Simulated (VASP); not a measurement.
# BaNbNO2 (P4/mmm) in VASP: further runs

BaNbNO2 is run at these levels: r2SCAN, r2SCAN+U; tasks: single point.

Program: VASP 6.6.1. These are calculated values, not measurements. Logs are shortened: lines on timing, memory, paths and dates and some standing lists are left out, and cuts for length are marked.

## 1. The cell of the first run

Symmetry: P4/mmm, No. 123, tetragonal system. Conventional cell: a = 4.169 Å, b = 4.169 Å, c = 4.151 Å, α = 90.00°, β = 90.00°, γ = 90.00°. Within 3.9 Å of Ba (site symmetry 4/mmm) lie 8 O at 2.94 Å and 4 N at 2.95 Å and 8 Nb at 3.61 Å. Nb (site symmetry 4/mmm) has 2 N at 2.08 Å and 4 O at 2.08 Å within 2.7 Å. N (site symmetry 4/mmm) has 2 Nb at 2.08 Å within 2.7 Å. Within 2.8 Å of O (site symmetry mmm) lie 2 Nb at 2.08 Å.

## 2. Single point, r2SCAN

Contents of POSCAR:

```
BaNbNO2
1.0
    4.1690000000      0.0000000000      0.0000000000
    0.0000000000      4.1690000000      0.0000000000
    0.0000000000      0.0000000000      4.1512100000
Ba Nb N O
1 1 1 2
Direct
    0.0000000000      0.0000000000      0.0000000000
    0.5000000000      0.5000000000      0.5000000000
    0.5000000000      0.5000000000      0.0000000000
    0.0000000000      0.5000000000      0.5000000000
    0.5000000000      0.0000000000      0.5000000000
```

Contents of INCAR.step1:

```
PREC = Accurate ; ENCUT = 520
ISMEAR = 0 ; SIGMA = 0.01
LREAL = F ; LASPH = T
NELM = 80 ; NBANDS = 28
GGA = PE ; ALGO = Normal
EDIFF = 1E-4 ; LWAVE = T
LCHARG = F
```

Contents of INCAR.step2:

```
PREC = Accurate ; ENCUT = 520
EDIFF = 1E-6 ; ISMEAR = 0
SIGMA = 0.01 ; LREAL = F
LASPH = T ; NELM = 80
ALGO = Normal ; ISIF = 2
LWAVE = F ; LCHARG = F
METAGGA = R2SCAN ; LMIXTAU = T
NBANDS = 28 ; ISTART = 1
```

Contents of KPOINTS:

```
regular mesh
0
Gamma
  6 6 6
```

Potentials or basis: VASP PAW PBE potentials, release 64 (Ba_sv, Nb_sv, N, O).

Launch:

```bash
> cat potpaw_PBE.64/Ba_sv/POTCAR potpaw_PBE.64/Nb_sv/POTCAR potpaw_PBE.64/N/POTCAR potpaw_PBE.64/O/POTCAR > POTCAR
> cp INCAR.step1 INCAR
> mpirun -np 1 vasp_std > vasp.out
> cp INCAR.step2 INCAR
> mpirun -np 1 vasp_std > vasp.out
```

OUTCAR:

```text
PREC = Accurate
   ENCUT = 520
   EDIFF = 1E-6
   ISMEAR = 0
   LREAL = F
   LASPH = T
   NELM = 80
   ISIF = 2
   METAGGA = R2SCAN
   ISTART = 1

 ion  position               nearest neighbor table
   1  0.000  0.000  0.000-   4 2.94   5 2.94   4 2.94   5 2.94   4 2.94   4 2.94   5 2.94   5 2.94
                             3 2.95   3 2.95   3 2.95   3 2.95   2 3.61   2 3.61   2 3.61   2 3.61
   2  0.500  0.500  0.500-   3 2.08   3 2.08   5 2.08   4 2.08   5 2.08   4 2.08   1 3.61   1 3.61
                             1 3.61   1 3.61   1 3.61   1 3.61   1 3.61   1 3.61
   3  0.500  0.500  0.000-   2 2.08   2 2.08   1 2.95   1 2.95   1 2.95   1 2.95
   4  0.000  0.500  0.500-   2 2.08   2 2.08   1 2.94   1 2.94   1 2.94   1 2.94
   5  0.500  0.000  0.500-   2 2.08   2 2.08   1 2.94   1 2.94   1 2.94   1 2.94

  LATTYP: Found a simple tetragonal cell.
 ALAT       =     4.1690000000
 C/A-ratio  =     0.9957327896

  Lattice vectors:

 A1 = (   4.1690000000,   0.0000000000,   0.0000000000)
 A2 = (   0.0000000000,   4.1690000000,   0.0000000000)
 A3 = (   0.0000000000,   0.0000000000,   4.1512100000)

Analysis of symmetry for initial positions (statically):
=====================================================================
 Subroutine PRICEL returns:
 Original cell was already a primitive cell.

 Routine SETGRP: Setting up the symmetry group for a
 simple tetragonal supercell.

 Subroutine GETGRP returns: Found 16 space group operations
 (whereof 16 operations were pure point group operations)
 out of a pool of 16 trial point group operations.

The static configuration has the point symmetry D_4h.

Analysis of symmetry for dynamics (positions and initial velocities):
=====================================================================
 Subroutine PRICEL returns:
 Original cell was already a primitive cell.

 Routine SETGRP: Setting up the symmetry group for a
 simple tetragonal supercell.

 Subroutine GETGRP returns: Found 16 space group operations
 (whereof 16 operations were pure point group operations)
 out of a pool of 16 trial point group operations.

The dynamic configuration has the point symmetry D_4h.

 Subroutine INISYM returns: Found 16 space group operations
 (whereof 16 operations are pure point group operations),
 and found     1 'primitive' translations

----------------------------------------------------------------------------------------

                                     Primitive cell

  volume of cell :      72.1504

  direct lattice vectors                    reciprocal lattice vectors
     4.169000000  0.000000000  0.000000000     0.239865675  0.000000000  0.000000000
     0.000000000  4.169000000  0.000000000     0.000000000  0.239865675  0.000000000
     0.000000000  0.000000000  4.151210000     0.000000000  0.000000000  0.240893619

  length of vectors
     4.169000000  4.169000000  4.151210000     0.239865675  0.239865675  0.240893619

  position of ions in fractional coordinates (direct lattice)
     0.000000000  0.000000000  0.000000000
     0.500000000  0.500000000  0.500000000
     0.500000000  0.500000000  0.000000000
     0.000000000  0.500000000  0.500000000
     0.500000000  0.000000000  0.500000000

  ion indices of the primitive-cell ions
   primitive index   ion index
                 1           1
                 2           2
                 3           3
                 4           4
                 5           5

----------------------------------------------------------------------------------------

 KPOINTS: regular mesh

Automatic generation of k-mesh.
 Grid dimensions read from file:
 generate k-points for:    6    6    6

 Generating k-lattice:

  Cartesian coordinates                     Fractional coordinates (reciprocal lattice)
     0.039977613  0.000000000  0.000000000     0.166666667  0.000000000  0.000000000
     0.000000000  0.039977613  0.000000000     0.000000000  0.166666667  0.000000000
     0.000000000  0.000000000  0.040148936     0.000000000  0.000000000  0.166666667

  Length of vectors
     0.039977613  0.039977613  0.040148936

  Shift w.r.t. Gamma in fractional coordinates (k-lattice)
     0.000000000  0.000000000  0.000000000

 Subroutine IBZKPT returns following result:
 ===========================================

 Found     40 irreducible k-points:

 Following reciprocal coordinates:
            Coordinates               Weight
  0.000000  0.000000  0.000000      1.000000
  0.166667  0.000000  0.000000      4.000000
  0.333333  0.000000  0.000000      4.000000
  0.500000  0.000000  0.000000      2.000000
  0.166667  0.166667  0.000000      4.000000
  0.333333  0.166667  0.000000      8.000000
[... 16 lines left out ...]
  0.333333  0.000000  0.333333      8.000000
  0.500000  0.000000  0.333333      4.000000
 [... further k-points ...]
   k-points           NKPTS =     40   k-points in BZ     NKDIM =     40   number of bands    NBANDS=     28
   number of dos      NEDOS =    301   number of ions     NIONS =      5
   total plane-waves  NPLWV =  32768
   dimension x,y,z NGX =    32 NGY =   32 NGZ =   32
   dimension x,y,z NGXF=    64 NGYF=   64 NGZF=   64
   ions per type =               1   1   1   2
   NGX,Y,Z   is equivalent  to a cutoff of  12.76, 12.76, 12.82 a.u.
   NGXF,Y,Z  is equivalent  to a cutoff of  25.52, 25.52, 25.63 a.u.
 SYSTEM =  unknown system
   PREC   = accura    normal or accurate (medium, high low for compatibility)
   ISTART =      1    job   : 0-new  1-cont  2-samecut
   ICHARG =      0    charge: 1-file 2-atom 10-const
   ISPIN  =      1    spin polarized calculation?
   LNONCOLLINEAR =      F non collinear calculations
   LSORBIT =      F    spin-orbit coupling
   LASPH  =      T    aspherical Exc in radial PAW
   ENCUT  =  520.0 eV  38.22 Ry    6.18 a.u.   7.75  7.75  7.72*2*pi/ulx,y,z
   NELM   =     80;   NELMIN=  2; NELMDL=  0     # of ELM steps
   EDIFF  = 0.1E-05   stopping-criterion for ELM
   LREAL  =      F    real-space projection
   EDIFFG = 0.1E-04   stopping-criterion for IOM
   NSW    =      0    number of steps for IOM
   IBRION =     -1    ionic relax: 0-MD 1-quasi-New 2-CG
   NFREE  =      0    steps in history (QN), initial steepest desc. (CG)
   ISIF   =      2    stress and relaxation
   ISYM   =      2    0-nonsym 1-usesym 2-fastsym
   POTIM  = 0.5000    time-step for ionic-motion
   TEBEG  =    0.0;   TEEND  =   0.0 temperature during run
   PSTRESS=    0.0 pullay stress
   NELECT =      40.0000    total number of electrons
   NUPDOWN=      -1.0000    fix difference up-down
   EMIN   =  10.00;   EMAX   =-10.00  energy-range for DOS
   EFERMI =   0.00;   METHOD = LEGACY
   ISMEAR =     0;   SIGMA  =   0.01  broadening in eV -4-tet -1-fermi 0-gaus
   EFERMI_NEDOS =   21; number of points for ismear=-14 and -15
   IALGO  =     38    algorithm
   IMIX   =      4    mixing-type and parameters
     AMIX     =   0.40;   BMIX     =  1.00
     AMIX_MAG =   1.60;   BMIX_MAG =  1.00
  volume/ion in A,a.u.               =      14.43        97.38
  Fermi-wavevector in a.u.,A,eV,Ry     =   1.344875  2.541446 24.608713  1.808689
  Thomas-Fermi vector in A             =   2.472834
   LORBIT       =      0    0 simple, 1 ext, 2 COOP (PROOUT), +10 PAW based schemes
   METAGGA = R2SCAN    functional components
   LHFCALC =     F    Hartree Fock is set to
   AEXX    =    0.0000 exact exchange contribution
   IVDW    =     0    specifies the selected vdW correction
   LEPSILON=     F    determine dielectric tensor
   LRPA    =     F    only Hartree local field effects (RPA)
 non-spin polarized calculation
 Gauss-broadening in eV      SIGMA  =   0.01
  energy-cutoff  :      520.00
  volume of cell :       72.15
 maximum number of plane-waves:      1972
 NGX is ok and might be reduce to    32
   NGX = 15   NGY = 15   NGZ = 15

 number of electron      40.0000007 magnetization

 Free energy of the ion-electron system (eV)
  ---------------------------------------------------
  ext. energy  EPLUGINS =         0.00000000
  ---------------------------------------------------
  free energy    TOTEN  =       -84.59335701 eV

  energy without entropy =      -84.59335701  energy(sigma->0) =      -84.59335701

 E-fermi :   5.3268     XC(G=0): -11.6520

 val. band max:        5.2080046350   @ k =   0.0000   0.0000   0.0000
 cond. band min:       5.4723437767   @ k =   0.0000   0.0000   0.0000
 fundamental gap:      0.2643391417
 Fermi energy:         5.3268450958

 k-point     1 :       0.0000    0.0000    0.0000
  band No.  band energies     occupation
      1     -52.5657      2.00000
      2     -27.9562      2.00000
      3     -27.9562      2.00000
      4     -27.6420      2.00000
      5     -21.9372      2.00000
      6     -14.2136      2.00000
[... 20 lines left out ...]
     27       9.3661      0.00000
     28      11.8168      0.00000

 k-point     2 :       0.1667    0.0000    0.0000
  band No.  band energies     occupation
      1     -52.5653      2.00000
      2     -27.9828      2.00000
      3     -27.9554      2.00000
      4     -27.6412      2.00000
      5     -21.9195      2.00000
      6     -14.1723      2.00000
[... 20 lines left out ...]
     27      10.1105      0.00000
     28      12.3726      0.00000

 k-point     3 :       0.3333    0.0000    0.0000
  band No.  band energies     occupation
      1     -52.5646      2.00000
      2     -28.0352      2.00000
      3     -27.9539      2.00000
      4     -27.6396      2.00000
      5     -21.8840      2.00000
      6     -14.2019      2.00000
[... 20 lines left out ...]
     27      11.4846      0.00000
     28      12.0849      0.00000

 k-point     4 :       0.5000    0.0000    0.0000
  band No.  band energies     occupation
      1     -52.5642      2.00000
      2     -28.0610      2.00000
      3     -27.9531      2.00000
      4     -27.6388      2.00000
      5     -21.8661      2.00000
      6     -14.2292      2.00000
[... 578 lines left out ...]
     27      11.7087      0.00000
     28      12.6199      0.00000

 k-point    23 :       0.3333    0.0000    0.3333
  band No.  band energies     occupation
      1     -52.5637      2.00000
      2     -28.0314      2.00000
      3     -27.9516      2.00000
      4     -27.6827      2.00000
      5     -21.8439      2.00000
      6     -14.1891      2.00000
[... 20 lines left out ...]
     27      12.4679      0.00000
     28      13.0233      0.00000

 k-point    24 :       0.5000    0.0000    0.3333
  band No.  band energies     occupation
      1     -52.5633      2.00000
      2     -28.0568      2.00000
      3     -27.9509      2.00000
      4     -27.6815      2.00000
      5     -21.8326      2.00000
      6     -14.1617      2.00000
[... 20 lines left out ...]
     27      12.9628      0.00000
     28      13.0829      0.00000

 [... further k-points ...]

------------------------ aborting loop because EDIFF is reached ----------------------------------------

  FORCE on cell =-STRESS in cart. coord.  units (eV):
  Direction    XX          YY          ZZ          XY          YZ          ZX
  --------------------------------------------------------------------------------------
  -------------------------------------------------------------------------------------
  Total       -2.3994057     -2.3994057     -2.8102228      0.0000000      0.0000000      0.0000000
  in kB      -53.2814190    -53.2814190    -62.4040604      0.0000000      0.0000000      0.0000000
  external PRESSURE =     -56.3222994 kB  Pullay stress =       0.0000000 kB

 VOLUME and BASIS-vectors are now :
 -----------------------------------------------------------------------------
  energy-cutoff  :      520.00
  volume of cell :       72.15
      direct lattice vectors                 reciprocal lattice vectors
     4.169000000  0.000000000  0.000000000     0.239865675  0.000000000  0.000000000
     0.000000000  4.169000000  0.000000000     0.000000000  0.239865675  0.000000000
     0.000000000  0.000000000  4.151210000     0.000000000  0.000000000  0.240893619

 POSITION                                       TOTAL-FORCE (eV/Angst)
 -----------------------------------------------------------------------------------
      0.00000      0.00000      0.00000         0.000000      0.000000      0.000000
      2.08450      2.08450      2.07560         0.000000      0.000000      0.000000
      2.08450      2.08450      0.00000         0.000000      0.000000      0.000000
      0.00000      2.08450      2.07560         0.000000      0.000000      0.000000
      2.08450      0.00000      2.07560         0.000000      0.000000      0.000000
 -----------------------------------------------------------------------------------
    total drift:                                0.000000     -0.000000     -0.000000

  FREE ENERGIE OF THE ION-ELECTRON SYSTEM (eV)
  ---------------------------------------------------
  free  energy   TOTEN  =       -84.5933570093 eV

  energy  without entropy=      -84.5933570093  energy(sigma->0) =      -84.59335701
```

Run time: 91 s. Hardware: 1 thread of Intel Xeon 6975P-C (Granite Rapids), shared host; peak memory 0.25 GiB.

What came out:

| Quantity | Value |
| --- | --- |
| Free energy | -84.5934 eV |
| Pressure | -5.6 GPa |
| Band gap on the k mesh | 0.26 eV |

Stress tensor (GPa, compression positive):
```
-5.33  0.00  0.00
 0.00 -5.33  0.00
 0.00  0.00 -6.24
```

Caveat: the cell stands under tension; semilocal functionals underestimate gaps, and a narrow one can read as zero; the PAW data sets were made with another functional, which shifts forces and pressure a little; spin-orbit coupling is left out, which moves the levels of the heavy elements. A k mesh can miss the band edges.

## 3. Single point, r2SCAN+U

POSCAR is that of step 2.

Contents of INCAR.step1:

```
ALGO = Normal
EDIFF = 1E-4
ENCUT = 520
GGA = PE
ISMEAR = 0
LASPH = T
LCHARG = F
LDAU = T
LDAUJ = 0 0 0 0
LDAUL = -1 2 -1 -1
LDAUTYPE = 2
LDAUU = 0 1.5 0 0
LMAXMIX = 4
LREAL = F
LWAVE = T
NBANDS = 28
NELM = 150
PREC = Accurate
SIGMA = 0.01
```

Contents of INCAR.step2:

```
ALGO = Normal
EDIFF = 1E-6
ENCUT = 520
ISIF = 2
ISMEAR = 0
ISTART = 1
LASPH = T
LCHARG = T
LDAU = T
LDAUJ = 0 0 0 0
LDAUL = -1 2 -1 -1
LDAUPRINT = 1
LDAUTYPE = 2
LDAUU = 0 1.5 0 0
LELF = T
LMAXMIX = 4
LMIXTAU = T
LREAL = F
LVHAR = T
LWAVE = F
METAGGA = R2SCAN
NBANDS = 28
NELM = 150
PREC = Accurate
SIGMA = 0.01
```

Contents of KPOINTS:

```
k-points
0
Gamma
  6 6 6
```

Potentials or basis: VASP PAW PBE potentials, release 64 (Ba_sv, Nb_sv, N, O).

Launch:

```bash
> cat potpaw_PBE.64/Ba_sv/POTCAR potpaw_PBE.64/Nb_sv/POTCAR potpaw_PBE.64/N/POTCAR potpaw_PBE.64/O/POTCAR > POTCAR
> cp INCAR.step1 INCAR
> mpirun -np 1 vasp_std > vasp.out
> cp INCAR.step2 INCAR
> mpirun -np 1 vasp_std > vasp.out
```

Wall time 97 s (1 thread of Intel Xeon 6975P-C (Granite Rapids), shared host); peak memory 0.25 GiB.

Results (log left out):

```
Free energy            : -83.4507 eV
Pressure               : -4.8 GPa
Band gap on the k mesh : 0.49 eV
```

Stress tensor (GPa, compression positive):
```
-4.61  0.00  0.00
 0.00 -4.61  0.00
 0.00  0.00 -5.32
```

Levels at points of the mesh, in eV from the valence-band top:
| k point | band 17 | band 18 | band 19 | band 20 | band 21 | band 22 | band 23 | band 24 |
| --- | --- | --- | --- | --- | --- | --- | --- | --- |
| (0.00, 0.00, 0.00) | -2.65 | -0.24 | -0.24 | 0.00 | 0.49 | 0.58 | 0.58 | 3.62 |
| (0.50, 0.00, 0.00) | -3.70 | -1.61 | -1.03 | -0.21 | 0.81 | 2.75 | 2.84 | 4.15 |
| (0.50, 0.50, 0.00) | -2.07 | -0.53 | -0.40 | -0.40 | 2.87 | 2.87 | 3.59 | 5.97 |
| (0.00, 0.00, 0.50) | -2.76 | -2.76 | -2.18 | -2.18 | 0.71 | 3.69 | 4.19 | 4.19 |
| (0.50, 0.00, 0.50) | -3.00 | -2.90 | -2.75 | -0.47 | 2.77 | 4.08 | 4.11 | 4.61 |
| (0.50, 0.50, 0.50) | -4.05 | -2.00 | -0.27 | -0.27 | 3.84 | 4.72 | 4.72 | 5.18 |

Eigenvalues of the final occupation matrices:
```tsv
site	spin	trace	eigenvalues
site 2 d	1	0.93	0.10 0.17 0.17 0.21 0.28
site 2 d	2	0.93	0.10 0.17 0.17 0.21 0.28
```

Caveat: the cell stands under tension; semilocal functionals underestimate gaps, and a narrow one can read as zero; the PAW data sets were made with another functional, which shifts forces and pressure a little; spin-orbit coupling is left out, which moves the levels of the heavy elements.

## 4. Single point, r2SCAN+U

POSCAR is that of step 3.

Contents of INCAR.step1:

```
PREC = Accurate
ENCUT = 520
ISMEAR = 0
SIGMA = 0.01
LREAL = F
LASPH = T
NELM = 150
LMAXMIX = 4
LDAU = T
LDAUTYPE = 2
LDAUL = -1 2 -1 -1
LDAUU = 0 3 0 0
LDAUJ = 0 0 0 0
NBANDS = 28
GGA = PE
ALGO = Normal
EDIFF = 1E-4
LWAVE = T
LCHARG = F
```

Contents of INCAR.step2:

```
PREC = Accurate
ENCUT = 520
EDIFF = 1E-6
ISMEAR = 0
SIGMA = 0.01
LREAL = F
LASPH = T
NELM = 150
ALGO = Normal
ISIF = 2
LWAVE = F
LCHARG = F
LMAXMIX = 4
LDAU = T
LDAUTYPE = 2
LDAUL = -1 2 -1 -1
LDAUU = 0 3 0 0
LDAUJ = 0 0 0 0
LDAUPRINT = 1
METAGGA = R2SCAN
LMIXTAU = T
NBANDS = 28
ISTART = 1
```

Contents of KPOINTS:

```
Automatic mesh
0
Gamma
  6 6 6
```

Launch:

```bash
> cat potpaw_PBE.64/Ba_sv/POTCAR potpaw_PBE.64/Nb_sv/POTCAR potpaw_PBE.64/N/POTCAR potpaw_PBE.64/O/POTCAR > POTCAR
> cp INCAR.step1 INCAR
> mpirun -np 1 vasp_std > vasp.out
> cp INCAR.step2 INCAR
> mpirun -np 1 vasp_std > vasp.out
```

Run time: 95 s. Hardware: 1 thread of Intel Xeon 6975P-C (Granite Rapids), shared host; peak memory 0.24 GiB.

It converged, with:

* Free energy: -82.3658 eV
* Pressure: -4.1 GPa
* Band gap on the k mesh: 0.71 eV

Stress tensor (GPa, compression positive):
```
-3.92  0.00  0.00
 0.00 -3.92  0.00
 0.00  0.00 -4.39
```

Levels at points of the mesh, in eV from the valence-band top:
| k point | band 18 | band 19 | band 20 | band 21 | band 22 | band 23 |
| --- | --- | --- | --- | --- | --- | --- |
| (0.00, 0.00, 0.00) | -0.19 | -0.19 | 0.00 | 0.71 | 0.76 | 0.76 |
| (0.50, 0.00, 0.00) | -1.57 | -0.99 | -0.21 | 0.99 | 2.97 | 3.01 |
| (0.50, 0.50, 0.00) | -0.54 | -0.35 | -0.35 | 3.04 | 3.04 | 3.83 |
| (0.00, 0.00, 0.50) | -2.77 | -2.09 | -2.09 | 0.95 | 3.86 | 4.35 |
| (0.50, 0.00, 0.50) | -2.89 | -2.73 | -0.42 | 3.00 | 4.26 | 4.28 |
| (0.50, 0.50, 0.50) | -1.98 | -0.22 | -0.22 | 4.08 | 4.89 | 4.89 |

Eigenvalues of the final occupation matrices:
```tsv
site	spin	trace	eigenvalues
site 2 d	1	0.87	0.09 0.16 0.16 0.19 0.27
site 2 d	2	0.87	0.09 0.16 0.16 0.19 0.27
```

Caveat: the cell stands under tension; semilocal functionals underestimate gaps, and a narrow one can read as zero; the PAW data sets were made with another functional, which shifts forces and pressure a little; spin-orbit coupling is left out, which moves the levels of the heavy elements. A k mesh can miss the band edges.

## 5. Overview

| level | U | gap on the mesh (eV) | pressure (GPa) |
| --- | --- | --- | --- |
| r2SCAN | - | 0.26 | -5.6 |
| r2SCAN+U | Nb d U = 1.5 eV | 0.49 | -4.8 |
| r2SCAN+U | Nb d U = 3.0 eV | 0.71 | -4.1 |

Alike in all rows: task single point; potentials or basis VASP PAW PBE potentials, release 64 (Ba_sv, Nb_sv, N, O); no spin polarisation; cell as given; k mesh 6 × 6 × 6; cutoff (eV) 520; smearing gaussian 0.01 eV.

On the cell as given the gap runs from 0.26 eV (r2SCAN) to 0.71 eV (r2SCAN+U). The pressure there spans -5.6 GPa (r2SCAN) to -4.1 GPa (r2SCAN+U); a positive pressure means that this level wants a larger cell, a negative one a smaller.

Caveats: the cell stands under tension; semilocal functionals underestimate gaps, and a narrow one can read as zero; the PAW data sets were made with another functional, which shifts forces and pressure a little; spin-orbit coupling is left out, which moves the levels of the heavy elements.

Total energies depend on the potentials used, so only differences within one code and one set of settings carry meaning.
